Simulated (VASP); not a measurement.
# SrMg (Fm-3m) in VASP: settings compared

SrMg is run at these levels: LDA, BLYP+D3(BJ); tasks: relaxation of cell and atoms.

Program: VASP 6.6.1. These are calculated values, not measurements. Logs are shortened: lines on timing, memory, paths and dates and some standing lists are left out, and cuts for length are marked.

## Step 1: The cell of the first run

The structure is cubic, space group Fm-3m (No. 225). Conventional cell: a = 6.999 Å, b = 6.999 Å, c = 6.999 Å, α = 90.00°, β = 90.00°, γ = 90.00°. Within 4.6 Å of Sr (site symmetry m-3m) lie 6 Mg at 3.50 Å. Within 4.6 Å of Mg (site symmetry m-3m) lie 6 Sr at 3.50 Å.

## Step 2: Relaxation of cell and atoms, LDA

INCAR

```
PREC = Accurate
ENCUT = 600
EDIFF = 1E-7
ISMEAR = 1
SIGMA = 0.05
LREAL = False
LASPH = True
NELM = 120
ALGO = Normal
ISIF = 3
LWAVE = False
LCHARG = False
IBRION = 2
NSW = 50
EDIFFG = -0.01
GGA_COMPAT = False
NELMIN = 4
```

KPOINTS

```
Automatic mesh
0
Gamma
  6 6 6
```

POSCAR

```
SrMg
1.0
    0.0000000000      3.4995140000      3.4995140000
    3.4995140000      0.0000000000      3.4995140000
    3.4995140000      3.4995140000      0.0000000000
Sr Mg
1 1
Direct
    0.5000000000      0.5000000000      0.5000000000
    0.0000000000      0.0000000000      0.0000000000
```

Potentials or basis: VASP PAW LDA potentials, release 64 (Sr_sv, Mg).

Started as:

```sh
$ cat potpaw_LDA.64/Sr_sv/POTCAR potpaw_LDA.64/Mg/POTCAR > POTCAR
$ mpirun -np 1 vasp_std > vasp.out
```

OUTCAR:

```text
PREC = Accurate
   ENCUT = 600
   EDIFF = 1E-7
   ISMEAR = 1
   LREAL = False
   LASPH = True
   NELM = 120
   ISIF = 3
   IBRION = 2
   NSW = 50
   EDIFFG = -0.01
   NELMIN = 4

 ion  position               nearest neighbor table
   1  0.500  0.500  0.500-   2 3.50   2 3.50   2 3.50   2 3.50   2 3.50   2 3.50
   2  0.000  0.000  0.000-   1 3.50   1 3.50   1 3.50   1 3.50   1 3.50   1 3.50

  LATTYP: Found a face centered cubic cell.
 ALAT       =     6.9990280000

  Lattice vectors:

 A1 = (   0.0000000000,   3.4995140000,   3.4995140000)
 A2 = (   3.4995140000,   0.0000000000,   3.4995140000)
 A3 = (   3.4995140000,   3.4995140000,   0.0000000000)

Analysis of symmetry for initial positions (statically):
=====================================================================
 Subroutine PRICEL returns:
 Original cell was already a primitive cell.

 Routine SETGRP: Setting up the symmetry group for a
 face centered cubic supercell.

 Subroutine GETGRP returns: Found 48 space group operations
 (whereof 48 operations were pure point group operations)
 out of a pool of 48 trial point group operations.

The static configuration has the point symmetry O_h .

Analysis of symmetry for dynamics (positions and initial velocities):
=====================================================================
 Subroutine PRICEL returns:
 Original cell was already a primitive cell.

 Routine SETGRP: Setting up the symmetry group for a
 face centered cubic supercell.

 Subroutine GETGRP returns: Found 48 space group operations
 (whereof 48 operations were pure point group operations)
 out of a pool of 48 trial point group operations.

The dynamic configuration has the point symmetry O_h .

 Subroutine INISYM returns: Found 48 space group operations
 (whereof 48 operations are pure point group operations),
 and found     1 'primitive' translations

----------------------------------------------------------------------------------------

                                     Primitive cell

  volume of cell :      85.7143

  direct lattice vectors                    reciprocal lattice vectors
     0.000000000  3.499514000  3.499514000    -0.142876982  0.142876982  0.142876982
     3.499514000  0.000000000  3.499514000     0.142876982 -0.142876982  0.142876982
     3.499514000  3.499514000  0.000000000     0.142876982  0.142876982 -0.142876982

  length of vectors
     4.949060161  4.949060161  4.949060161     0.247470193  0.247470193  0.247470193

  position of ions in fractional coordinates (direct lattice)
     0.500000000  0.500000000  0.500000000
     0.000000000  0.000000000  0.000000000

  ion indices of the primitive-cell ions
   primitive index   ion index
                 1           1
                 2           2

----------------------------------------------------------------------------------------

 KPOINTS: Automatic mesh

Automatic generation of k-mesh.
 Grid dimensions read from file:
 generate k-points for:    6    6    6

 Generating k-lattice:

  Cartesian coordinates                     Fractional coordinates (reciprocal lattice)
    -0.023812830  0.023812830  0.023812830     0.166666667  0.000000000  0.000000000
     0.023812830 -0.023812830  0.023812830     0.000000000  0.166666667  0.000000000
     0.023812830  0.023812830 -0.023812830     0.000000000  0.000000000  0.166666667

  Length of vectors
     0.041245032  0.041245032  0.041245032

  Shift w.r.t. Gamma in fractional coordinates (k-lattice)
     0.000000000  0.000000000  0.000000000

 Subroutine IBZKPT returns following result:
 ===========================================

 Found     16 irreducible k-points:

 Following reciprocal coordinates:
            Coordinates               Weight
  0.000000  0.000000  0.000000      1.000000
  0.166667  0.000000  0.000000      8.000000
  0.333333  0.000000  0.000000      8.000000
  0.500000  0.000000  0.000000      4.000000
  0.166667  0.166667  0.000000      6.000000
  0.333333  0.166667  0.000000     24.000000
[... 8 lines left out ...]
 -0.333333  0.333333  0.166667     24.000000
 -0.333333  0.500000  0.166667     12.000000
   k-points           NKPTS =     16   k-points in BZ     NKDIM =     16   number of bands    NBANDS=     10
   number of dos      NEDOS =    301   number of ions     NIONS =      2
   total plane-waves  NPLWV =  64000
   dimension x,y,z NGX =    40 NGY =   40 NGZ =   40
   dimension x,y,z NGXF=    80 NGYF=   80 NGZF=   80
   ions per type =               1   1
   NGX,Y,Z   is equivalent  to a cutoff of  13.44, 13.44, 13.44 a.u.
   NGXF,Y,Z  is equivalent  to a cutoff of  26.87, 26.87, 26.87 a.u.
 SYSTEM =  unknown system
   PREC   = accura    normal or accurate (medium, high low for compatibility)
   ISTART =      0    job   : 0-new  1-cont  2-samecut
   ICHARG =      2    charge: 1-file 2-atom 10-const
   ISPIN  =      1    spin polarized calculation?
   LNONCOLLINEAR =      F non collinear calculations
   LSORBIT =      F    spin-orbit coupling
   LASPH  =      T    aspherical Exc in radial PAW
   ENCUT  =  600.0 eV  44.10 Ry    6.64 a.u.   9.88  9.88  9.88*2*pi/ulx,y,z
   NELM   =    120;   NELMIN=  4; NELMDL= -5     # of ELM steps
   EDIFF  = 0.1E-06   stopping-criterion for ELM
   LREAL  =      F    real-space projection
   EDIFFG = -.1E-01   stopping-criterion for IOM
   NSW    =     50    number of steps for IOM
   IBRION =      2    ionic relax: 0-MD 1-quasi-New 2-CG
   NFREE  =      1    steps in history (QN), initial steepest desc. (CG)
   ISIF   =      3    stress and relaxation
   ISYM   =      2    0-nonsym 1-usesym 2-fastsym
   POTIM  = 0.5000    time-step for ionic-motion
   TEBEG  =    0.0;   TEEND  =   0.0 temperature during run
   PSTRESS=    0.0 pullay stress
   NELECT =      12.0000    total number of electrons
   NUPDOWN=      -1.0000    fix difference up-down
   EMIN   =  10.00;   EMAX   =-10.00  energy-range for DOS
   EFERMI =   0.00;   METHOD = LEGACY
   ISMEAR =     1;   SIGMA  =   0.05  broadening in eV -4-tet -1-fermi 0-gaus
   EFERMI_NEDOS =   21; number of points for ismear=-14 and -15
   IALGO  =     38    algorithm
   IMIX   =      4    mixing-type and parameters
     AMIX     =   0.40;   BMIX     =  1.00
     AMIX_MAG =   1.60;   BMIX_MAG =  1.00
  volume/ion in A,a.u.               =      42.86       289.21
  Fermi-wavevector in a.u.,A,eV,Ry     =   0.850062  1.606385  9.831654  0.722606
  Thomas-Fermi vector in A             =   1.965981
   LORBIT       =      0    0 simple, 1 ext, 2 COOP (PROOUT), +10 PAW based schemes
   GGA     = CA    functional components
   LHFCALC =     F    Hartree Fock is set to
   AEXX    =    0.0000 exact exchange contribution
   IVDW    =     0    specifies the selected vdW correction
   LEPSILON=     F    determine dielectric tensor
   LRPA    =     F    only Hartree local field effects (RPA)
 conjugate gradient relaxation of ions
 non-spin polarized calculation
 Methfessel and Paxton  Order N= 1 SIGMA  =   0.05
  energy-cutoff  :      600.00
  volume of cell :       85.71
 maximum number of plane-waves:      2884
   NGX = 19   NGY = 19   NGZ = 19

--------------------------------------- Ionic step        1  -------------------------------------------

 number of electron      12.0000000 magnetization

 Free energy of the ion-electron system (eV)
  ---------------------------------------------------
  ext. energy  EPLUGINS =         0.00000000
  ---------------------------------------------------
  free energy    TOTEN  =        -3.22016192 eV

  energy without entropy =       -3.22065121  energy(sigma->0) =       -3.22032502

------------------------ aborting loop because EDIFF is reached ----------------------------------------

  FORCE on cell =-STRESS in cart. coord.  units (eV):
  Direction    XX          YY          ZZ          XY          YZ          ZX
  --------------------------------------------------------------------------------------
  -------------------------------------------------------------------------------------
  Total       -0.7615962     -0.7615962     -0.7615962      0.0000000      0.0000000      0.0000000
  in kB      -14.2358083    -14.2358083    -14.2358083      0.0000000      0.0000000      0.0000000
  external PRESSURE =     -14.2358083 kB  Pullay stress =       0.0000000 kB

 VOLUME and BASIS-vectors are now :
 -----------------------------------------------------------------------------
  energy-cutoff  :      600.00
  volume of cell :       85.71
      direct lattice vectors                 reciprocal lattice vectors
     0.000000000  3.499514000  3.499514000    -0.142876982  0.142876982  0.142876982
     3.499514000  0.000000000  3.499514000     0.142876982 -0.142876982  0.142876982
     3.499514000  3.499514000  0.000000000     0.142876982  0.142876982 -0.142876982
[... 73 lines left out ...]
 POSITION                                       TOTAL-FORCE (eV/Angst)
 -----------------------------------------------------------------------------------
      3.39993      3.39993      3.39993        -0.000000     -0.000000      0.000000
      0.00000      0.00000      0.00000         0.000000      0.000000     -0.000000
 -----------------------------------------------------------------------------------
    total drift:                               -0.000000     -0.000000      0.000000

  FREE ENERGIE OF THE ION-ELECTRON SYSTEM (eV)
  ---------------------------------------------------
  free  energy   TOTEN  =        -3.2553336413 eV

  energy  without entropy=       -3.2560104495  energy(sigma->0) =       -3.25555924

--------------------------------------- Ionic step        4  -------------------------------------------

 number of electron      12.0000000 magnetization

 Free energy of the ion-electron system (eV)
  ---------------------------------------------------
  ext. energy  EPLUGINS =         0.00000000
  ---------------------------------------------------
  free energy    TOTEN  =        -3.25537957 eV

  energy without entropy =       -3.25601911  energy(sigma->0) =       -3.25559275

 E-fermi :   1.4874     XC(G=0):  -7.8879

 val. band max:        1.3983323556   @ k =  -0.3333   0.3333   0.1667
 cond. band min:       1.5122176045   @ k =   0.3333   0.1667   0.0000
 fundamental gap:      0.1138852489
 Fermi energy:         1.4873671568

 k-point     1 :       0.0000    0.0000    0.0000
  band No.  band energies     occupation
      1     -34.5818      2.00000
      2     -16.6668      2.00000
      3     -16.6668      2.00000
      4     -16.6668      2.00000
      5      -3.1997      2.00000
      6       3.3324      0.00000
      7       3.3324      0.00000
      8       3.3324      0.00000
      9       4.0629      0.00000
     10       4.0629      0.00000

 k-point     2 :       0.1667    0.0000    0.0000
  band No.  band energies     occupation
      1     -34.5811      2.00000
      2     -16.6843      2.00000
      3     -16.6692      2.00000
      4     -16.6692      2.00000
      5      -2.8829      2.00000
      6       2.5147      0.00000
      7       3.1734      0.00000
      8       3.1734      0.00000
      9       3.8619      0.00000
     10       3.8619      0.00000
[... 202 lines left out ...]
 POSITION                                       TOTAL-FORCE (eV/Angst)
 -----------------------------------------------------------------------------------
      3.39624      3.39624      3.39624        -0.000000     -0.000000      0.000000
      3.39624     -0.00000      3.39624         0.000000      0.000000     -0.000000
 -----------------------------------------------------------------------------------
    total drift:                               -0.000000     -0.000000      0.000000

  FREE ENERGIE OF THE ION-ELECTRON SYSTEM (eV)
  ---------------------------------------------------
  free  energy   TOTEN  =        -3.2553795684 eV

  energy  without entropy=       -3.2560191068  energy(sigma->0) =       -3.25559275

 reached required accuracy - stopping structural energy minimisation
```

Run time: 42 s. Hardware: 1 thread of Intel Xeon Platinum 8375C at 2.90GHz (Ice Lake), shared host; peak memory 0.2 GiB.

What came out:

* Free energy: -3.2554 eV
* Relaxed volume: 39.17 Å³/atom
* Relaxed cell: a = 4.803 Å, b = 4.803 Å, c = 4.803 Å, α = 60.00°, β = 60.00°, γ = 60.00°
* Space group after relaxing (to 0.1 Å): Fm-3m (No. 225)
* Energy gained by relaxing: 17.6 meV/atom
* Ionic steps: 4
* Pressure after relaxing: 0.0 GPa
* Band gap on the k mesh: zero (bands 6 and 7 overlap by 2.21 eV)

Step by step:
| step | energy change (eV) | largest force (eV/Å) | pressure (GPa) | volume (Å³) |
| --- | --- | --- | --- | --- |
| 1 | 0.0000 | 0.0000 | -1.42 | 85.71 |
| 2 | -0.0300 | 0.0000 | -0.60 | 81.08 |
| 3 | -0.0352 | 0.0000 | -0.06 | 78.60 |
| 4 | -0.0352 | 0.0000 | 0.00 | 78.35 |

Final structure:
```xyz
2
Lattice="0.0000 3.3962 3.3962 3.3962 0.0000 3.3962 3.3962 3.3962 0.0000" Properties=species:S:1:pos:R:3 pbc="T T T"
Sr    3.3962    3.3962    3.3962
Mg    3.3962    0.0000    3.3962
```

Levels at points of the mesh, in eV from the Fermi level:
```
           k point  band 3  band 4  band 5  band 6  band 7  band 8  band 9  band 10
(0.00, 0.00, 0.00)  -18.15  -18.15   -4.69    1.85    1.85    1.85    2.58     2.58
(0.50, 0.00, 0.00)  -18.16  -18.16   -2.31   -1.94    0.87    0.87    3.88     3.88
(0.50, 0.50, 0.00)  -18.18  -18.18   -2.55   -0.63    0.34    1.92    1.92     2.79
```

(Continued in part 2 of 2.)

The gap in the log of VASP goes by the Fermi energy; the results here count the filled bands.